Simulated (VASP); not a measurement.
# HfOs in VASP: a series of runs

The runs below take HfOs through electric field gradients, with PBEsol.

All numbers are computed with VASP 6.6.1; they aren't measurements. Logs are shortened: lines on timing, memory, paths and dates and some standing lists are left out, and cuts for length are marked.

## (1) The cell of the first run

The structure is tetragonal, space group P4/mmm (No. 123). The conventional cell has a = 3.239 Å, b = 3.239 Å, c = 3.207 Å, α = 90.00°, β = 90.00°, γ = 90.00°. Hf (site symmetry 4/mmm) has 8 Os at 2.80 Å and 6 Hf at 3.21 to 3.24 Å within 3.7 Å. Within 3.7 Å of Os (site symmetry 4/mmm) lie 8 Hf at 2.80 Å and 6 Os at 3.21 to 3.24 Å.

## (2) Electric field gradients, PBEsol (zz strain of -1 %)

Contents of INCAR:

```
  PREC = Accurate
  ENCUT = 520
  EDIFF = 1E-8
  ISMEAR = -1
  SIGMA = 0.05
  LREAL = F
  LASPH = T
  NELM = 100
  ALGO = Normal
  ISIF = 2
  LWAVE = F
  LCHARG = F
  GGA = PS
  LEFG = T
  NBANDS = 16
```

Contents of KPOINTS:

```
regular mesh
0
Gamma
  10 10 10
```

Contents of POSCAR:

```
HfOs
1.0
    3.2390000000      0.0000000000      0.0000000000
    0.0000000000      3.2390000000      0.0000000000
    0.0000000000      0.0000000000      3.2066100000
Hf Os
1 1
Direct
    0.0000000000      0.0000000000      0.0000000000
    0.5000000000      0.5000000000      0.5000000000
```

Potentials or basis: VASP PAW PBE potentials, release 64 (Hf_pv, Os).

Command:

```sh
> cat potpaw_PBE.64/Hf_pv/POTCAR potpaw_PBE.64/Os/POTCAR > POTCAR
> mpirun -np 1 vasp_std > vasp.out
```

OUTCAR:

```text
PREC = Accurate
   ENCUT = 520
   EDIFF = 1E-8
   ISMEAR = -1
   LREAL = F
   LASPH = T
   NELM = 100
   ISIF = 2
   GGA = PS

 ion  position               nearest neighbor table
   1  0.000  0.000  0.000-   2 2.80   2 2.80   2 2.80   2 2.80   2 2.80   2 2.80   2 2.80   2 2.80

   2  0.500  0.500  0.500-   1 2.80   1 2.80   1 2.80   1 2.80   1 2.80   1 2.80   1 2.80   1 2.80

  LATTYP: Found a simple tetragonal cell.
 ALAT       =     3.2390000000
 C/A-ratio  =     0.9900000000

  Lattice vectors:

 A1 = (   3.2390000000,   0.0000000000,   0.0000000000)
 A2 = (   0.0000000000,   3.2390000000,   0.0000000000)
 A3 = (   0.0000000000,   0.0000000000,   3.2066100000)

Analysis of symmetry for initial positions (statically):
=====================================================================
 Subroutine PRICEL returns:
 Original cell was already a primitive cell.

 Routine SETGRP: Setting up the symmetry group for a
 simple tetragonal supercell.

 Subroutine GETGRP returns: Found 16 space group operations
 (whereof 16 operations were pure point group operations)
 out of a pool of 16 trial point group operations.

The static configuration has the point symmetry D_4h.

Analysis of symmetry for dynamics (positions and initial velocities):
=====================================================================
 Subroutine PRICEL returns:
 Original cell was already a primitive cell.

 Routine SETGRP: Setting up the symmetry group for a
 simple tetragonal supercell.

 Subroutine GETGRP returns: Found 16 space group operations
 (whereof 16 operations were pure point group operations)
 out of a pool of 16 trial point group operations.

The dynamic configuration has the point symmetry D_4h.

 Subroutine INISYM returns: Found 16 space group operations
 (whereof 16 operations are pure point group operations),
 and found     1 'primitive' translations

----------------------------------------------------------------------------------------

                                     Primitive cell

  volume of cell :      33.6409

  direct lattice vectors                    reciprocal lattice vectors
     3.239000000  0.000000000  0.000000000     0.308737265  0.000000000  0.000000000
     0.000000000  3.239000000  0.000000000     0.000000000  0.308737265  0.000000000
     0.000000000  0.000000000  3.206610000     0.000000000  0.000000000  0.311855823

  length of vectors
     3.239000000  3.239000000  3.206610000     0.308737265  0.308737265  0.311855823

  position of ions in fractional coordinates (direct lattice)
     0.000000000  0.000000000  0.000000000
     0.500000000  0.500000000  0.500000000

  ion indices of the primitive-cell ions
   primitive index   ion index
                 1           1
                 2           2

----------------------------------------------------------------------------------------

 KPOINTS: regular mesh

Automatic generation of k-mesh.
 Grid dimensions read from file:
 generate k-points for:   10   10   10

 Generating k-lattice:

  Cartesian coordinates                     Fractional coordinates (reciprocal lattice)
     0.030873726  0.000000000  0.000000000     0.100000000  0.000000000  0.000000000
     0.000000000  0.030873726  0.000000000     0.000000000  0.100000000  0.000000000
     0.000000000  0.000000000  0.031185582     0.000000000  0.000000000  0.100000000

  Length of vectors
     0.030873726  0.030873726  0.031185582

  Shift w.r.t. Gamma in fractional coordinates (k-lattice)
     0.000000000  0.000000000  0.000000000

 Subroutine IBZKPT returns following result:
 ===========================================

 Found    126 irreducible k-points:

 Following reciprocal coordinates:
            Coordinates               Weight
  0.000000  0.000000  0.000000      1.000000
  0.100000  0.000000  0.000000      4.000000
  0.200000  0.000000  0.000000      4.000000
  0.300000  0.000000  0.000000      4.000000
  0.400000  0.000000  0.000000      4.000000
  0.500000  0.000000  0.000000      2.000000
[... 16 lines left out ...]
  0.100000  0.000000  0.100000      8.000000
  0.200000  0.000000  0.100000      8.000000
 [... further k-points ...]
   k-points           NKPTS =    126   k-points in BZ     NKDIM =    126   number of bands    NBANDS=     16
   number of dos      NEDOS =    301   number of ions     NIONS =      2
   total plane-waves  NPLWV =  13824
   dimension x,y,z NGX =    24 NGY =   24 NGZ =   24
   dimension x,y,z NGXF=    48 NGYF=   48 NGZF=   48
   ions per type =               1   1
   NGX,Y,Z   is equivalent  to a cutoff of  12.32, 12.32, 12.44 a.u.
   NGXF,Y,Z  is equivalent  to a cutoff of  24.64, 24.64, 24.89 a.u.
 SYSTEM =  unknown system
   PREC   = accura    normal or accurate (medium, high low for compatibility)
   ISTART =      0    job   : 0-new  1-cont  2-samecut
   ICHARG =      2    charge: 1-file 2-atom 10-const
   ISPIN  =      1    spin polarized calculation?
   LNONCOLLINEAR =      F non collinear calculations
   LSORBIT =      F    spin-orbit coupling
   LASPH  =      T    aspherical Exc in radial PAW
   ENCUT  =  520.0 eV  38.22 Ry    6.18 a.u.   6.02  6.02  5.96*2*pi/ulx,y,z
   NELM   =    100;   NELMIN=  2; NELMDL= -5     # of ELM steps
   EDIFF  = 0.1E-07   stopping-criterion for ELM
   LREAL  =      F    real-space projection
   EDIFFG = 0.1E-06   stopping-criterion for IOM
   NSW    =      0    number of steps for IOM
   IBRION =     -1    ionic relax: 0-MD 1-quasi-New 2-CG
   NFREE  =      0    steps in history (QN), initial steepest desc. (CG)
   ISIF   =      2    stress and relaxation
   ISYM   =      2    0-nonsym 1-usesym 2-fastsym
   POTIM  = 0.5000    time-step for ionic-motion
   TEBEG  =    0.0;   TEEND  =   0.0 temperature during run
   PSTRESS=    0.0 pullay stress
   NELECT =      18.0000    total number of electrons
   NUPDOWN=      -1.0000    fix difference up-down
   EMIN   =  10.00;   EMAX   =-10.00  energy-range for DOS
   EFERMI =   0.00;   METHOD = LEGACY
   ISMEAR =    -1;   SIGMA  =   0.05  broadening in eV -4-tet -1-fermi 0-gaus
   EFERMI_NEDOS =   21; number of points for ismear=-14 and -15
   IALGO  =     38    algorithm
   IMIX   =      4    mixing-type and parameters
     AMIX     =   0.40;   BMIX     =  1.00
     AMIX_MAG =   1.60;   BMIX_MAG =  1.00
  volume/ion in A,a.u.               =      16.82       113.51
  Fermi-wavevector in a.u.,A,eV,Ry     =   1.329055  2.511550 24.033160  1.766387
  Thomas-Fermi vector in A             =   2.458246
   LORBIT       =      0    0 simple, 1 ext, 2 COOP (PROOUT), +10 PAW based schemes
   GGA     = PS    functional components
   LHFCALC =     F    Hartree Fock is set to
   AEXX    =    0.0000 exact exchange contribution
   IVDW    =     0    specifies the selected vdW correction
   LEPSILON=     F    determine dielectric tensor
   LRPA    =     F    only Hartree local field effects (RPA)
 non-spin polarized calculation
  energy-cutoff  :      520.00
  volume of cell :       33.64
 maximum number of plane-waves:       926
   NGX = 13   NGY = 13   NGZ = 11

 number of electron      18.0000001 magnetization

 Free energy of the ion-electron system (eV)
  ---------------------------------------------------
  ext. energy  EPLUGINS =         0.00000000
  ---------------------------------------------------
  free energy    TOTEN  =       -24.14107874 eV

  energy without entropy =      -24.13771535  energy(sigma->0) =      -24.13939705

 E-fermi :   7.0974     XC(G=0): -12.9251

 val. band max:        7.0820129979   @ k =   0.5000   0.4000   0.1000
 cond. band min:       7.1257413300   @ k =   0.5000   0.1000   0.1000
 fundamental gap:      0.0437283321
 Fermi energy:         7.0973999933

 k-point     1 :       0.0000    0.0000    0.0000
  band No.  band energies     occupation
      1     -23.2086      2.00000
      2     -23.2086      2.00000
      3     -23.1964      2.00000
      4      -2.0483      2.00000
      5       1.6243      2.00000
      6       1.6531      2.00000
[... 8 lines left out ...]
     15      15.1030      0.00000
     16      15.1030      0.00000
[... 419 lines left out ...]
 k-point    24 :       0.2000    0.0000    0.1000
  band No.  band energies     occupation
      1     -23.3512      2.00000
      2     -23.2321      2.00000
      3     -23.2009      2.00000
      4      -0.9524      2.00000
      5       2.1746      2.00000
      6       2.3958      2.00000
[... 8 lines left out ...]
     15      13.9206      0.00000
     16      17.8882      0.00000

 [... further k-points ...]

------------------------ aborting loop because EDIFF is reached ----------------------------------------

  FORCE on cell =-STRESS in cart. coord.  units (eV):
  Direction    XX          YY          ZZ          XY          YZ          ZX
  --------------------------------------------------------------------------------------
  -------------------------------------------------------------------------------------
  Total       -0.6737267     -0.6737267     -0.0423958      0.0000000     -0.0000000      0.0000000
  in kB      -32.0867910    -32.0867910     -2.0191334      0.0000000     -0.0000000      0.0000000
  external PRESSURE =     -22.0642384 kB  Pullay stress =       0.0000000 kB

 VOLUME and BASIS-vectors are now :
 -----------------------------------------------------------------------------
  energy-cutoff  :      520.00
  volume of cell :       33.64
      direct lattice vectors                 reciprocal lattice vectors
     3.239000000  0.000000000  0.000000000     0.308737265  0.000000000  0.000000000
     0.000000000  3.239000000  0.000000000     0.000000000  0.308737265  0.000000000
     0.000000000  0.000000000  3.206610000     0.000000000  0.000000000  0.311855823

 POSITION                                       TOTAL-FORCE (eV/Angst)
 -----------------------------------------------------------------------------------
      0.00000      0.00000      0.00000         0.000000      0.000000      0.000000
      1.61950      1.61950      1.60330         0.000000      0.000000      0.000000
 -----------------------------------------------------------------------------------
    total drift:                                0.000000      0.000000     -0.000000

  FREE ENERGIE OF THE ION-ELECTRON SYSTEM (eV)
  ---------------------------------------------------
  free  energy   TOTEN  =       -24.1410787433 eV

  energy  without entropy=      -24.1377153487  energy(sigma->0) =      -24.13939705

 Electric field gradients (V/A^2)
---------------------------------------------------------------------
 ion       V_xx      V_yy      V_zz      V_xy      V_xz      V_yz
---------------------------------------------------------------------
   1      -1.343    -1.343     2.685     0.000     0.000    -0.000
   2      12.632    12.632   -25.265     0.000     0.000     0.000
---------------------------------------------------------------------

 Electric field gradients after diagonalization (V/A^2)
 (convention: |V_zz| > |V_xx| > |V_yy|)
----------------------------------------------------------------------
 ion       V_xx      V_yy      V_zz     asymmetry (V_yy - V_xx)/ V_zz
----------------------------------------------------------------------
   1      -1.343    -1.343     2.685       0.000
   2      12.632    12.632   -25.265       0.000
----------------------------------------------------------------------

           NMR quadrupolar parameters

 Cq : quadrupolar parameter    Cq=e*Q*V_zz/h
 eta: asymmetry parameters     (V_yy - V_xx)/ V_zz
 Q  : nuclear electric quadrupole moment in mb (millibarn)
----------------------------------------------------------------------
 ion       Cq(MHz)       eta       Q (mb)
----------------------------------------------------------------------
   1       0.006       0.000       1.000
   2      -0.061       0.000       1.000
----------------------------------------------------------------------
```

It took 17 s on 1 thread of Intel Xeon 6975P-C (Granite Rapids), shared host; peak memory 0.2 GiB.

Results:

```
Free energy                             : -24.1411 eV
Pressure                                : -2.2 GPa
Band gap on the k mesh                  : zero (bands 9 and 10 overlap by 1.49 eV)
Largest electric field gradient by atom : Hf +2.7; Os -25.3 V/Å²
```

Stress tensor (GPa, compression positive):
```
-3.21  0.00  0.00
 0.00 -3.21  0.00
 0.00  0.00 -0.20
```

Electric field gradients, principal values (V/Å²):
| atom | least | middle | greatest (by size) |
| --- | --- | --- | --- |
| 1 Hf | -1.343 | -1.343 | 2.685 |
| 2 Os | 12.632 | 12.632 | -25.265 |

Caveat: the cell differs from its parent crystal (zz strain of -1 %); without QUAD_EFG the Cq values of the log hold for a quadrupole moment of 1 mb, not for the nuclei; the PAW data sets were made with another functional, which shifts forces and pressure a little; spin-orbit coupling is left out, which moves the levels of the heavy elements.

## (3) Electric field gradients, PBEsol (zz strain of -1 %)

Contents of INCAR:

```
SYSTEM = HfOs
ALGO = Normal
EDIFF = 1E-8
ENCUT = 520
GGA = PS
ISIF = 2
ISMEAR = -1
LASPH = .TRUE.
LCHARG = .FALSE.
LEFG = .TRUE.
LREAL = .FALSE.
LWAVE = .FALSE.
NBANDS = 16
NELM = 60
PREC = Accurate
SIGMA = 0.05
```

Contents of KPOINTS:

```
k-points
0
G
  10 10 10
  0 0 0
```

POSCAR is that of step 2.

Potentials or basis: VASP PAW PBE potentials, release 64 (Hf_pv, Os).

Command:

```sh
> cat potpaw_PBE.64/Hf_pv/POTCAR potpaw_PBE.64/Os/POTCAR > POTCAR
> mpirun -np 1 vasp_std > vasp.out
```

OUTCAR:

```text
SYSTEM = HfOs
   EDIFF = 1E-8
   ENCUT = 520
   GGA = PS
   ISIF = 2
   ISMEAR = -1
   LASPH = .TRUE.
   LREAL = .FALSE.
   NELM = 60
   PREC = Accurate

 ion  position               nearest neighbor table
   1  0.000  0.000  0.000-   2 2.80   2 2.80   2 2.80   2 2.80   2 2.80   2 2.80   2 2.80   2 2.80

   2  0.500  0.500  0.500-   1 2.80   1 2.80   1 2.80   1 2.80   1 2.80   1 2.80   1 2.80   1 2.80

  LATTYP: Found a simple tetragonal cell.
 ALAT       =     3.2390000000
 C/A-ratio  =     0.9900000000

  Lattice vectors:

 A1 = (   3.2390000000,   0.0000000000,   0.0000000000)
[... 669 lines left out ...]
  free  energy   TOTEN  =       -24.1410787433 eV

  energy  without entropy=      -24.1377153487  energy(sigma->0) =      -24.13939705

 Electric field gradients (V/A^2)
---------------------------------------------------------------------
 ion       V_xx      V_yy      V_zz      V_xy      V_xz      V_yz
---------------------------------------------------------------------
   1      -1.343    -1.343     2.685     0.000     0.000    -0.000
   2      12.632    12.632   -25.265     0.000     0.000     0.000
---------------------------------------------------------------------

 Electric field gradients after diagonalization (V/A^2)
 (convention: |V_zz| > |V_xx| > |V_yy|)
----------------------------------------------------------------------
 ion       V_xx      V_yy      V_zz     asymmetry (V_yy - V_xx)/ V_zz
----------------------------------------------------------------------
   1      -1.343    -1.343     2.685       0.000
   2      12.632    12.632   -25.265       0.000
----------------------------------------------------------------------

           NMR quadrupolar parameters

 Cq : quadrupolar parameter    Cq=e*Q*V_zz/h
 eta: asymmetry parameters     (V_yy - V_xx)/ V_zz
 Q  : nuclear electric quadrupole moment in mb (millibarn)
----------------------------------------------------------------------
 ion       Cq(MHz)       eta       Q (mb)
----------------------------------------------------------------------
   1       0.006       0.000       1.000
   2      -0.061       0.000       1.000
----------------------------------------------------------------------
```

stdout:

```text
POSCAR found type information on POSCAR HfOs
 POSCAR found :  2 types and       2 ions
 scaLAPACK will be used
 -----------------------------------------------------------------------------
|                                                                             |
|                                                                             |
|     You enforced a specific xc type in the INCAR file but a different       |
|     I HOPE YOU KNOW WHAT YOU ARE DOING!                                     |
|                                                                             |
 -----------------------------------------------------------------------------

 LDA part: xc-table for (Slater+PW92), standard interpolation
 POSCAR, INCAR and KPOINTS ok, starting setup
 FFT: planning ... GRIDC
 FFT: planning ... GRID_SOFT
 FFT: planning ... GRID
 WAVECAR not read
 entering main loop
ion   1

ion   2
```

It took 17 s on 1 thread of Intel Xeon 6975P-C (Granite Rapids), shared host; peak memory 0.19 GiB.

Results:

* Free energy: -24.1411 eV
* Pressure: -2.2 GPa
* Band gap on the k mesh: zero (bands 9 and 10 overlap by 1.49 eV)
* Largest electric field gradient by atom: Hf +2.7; Os -25.3 V/Å²

Electric field gradients, principal values (V/Å²):
| atom | least | middle | greatest (by size) |
| --- | --- | --- | --- |
| 1 Hf | -1.343 | -1.343 | 2.685 |
| 2 Os | 12.632 | 12.632 | -25.265 |

Caveat: the cell differs from its parent crystal (zz strain of -1 %); without QUAD_EFG the Cq values of the log hold for a quadrupole moment of 1 mb, not for the nuclei; the PAW data sets were made with another functional, which shifts forces and pressure a little; spin-orbit coupling is left out, which moves the levels of the heavy elements.

[end of part 1 of 2]
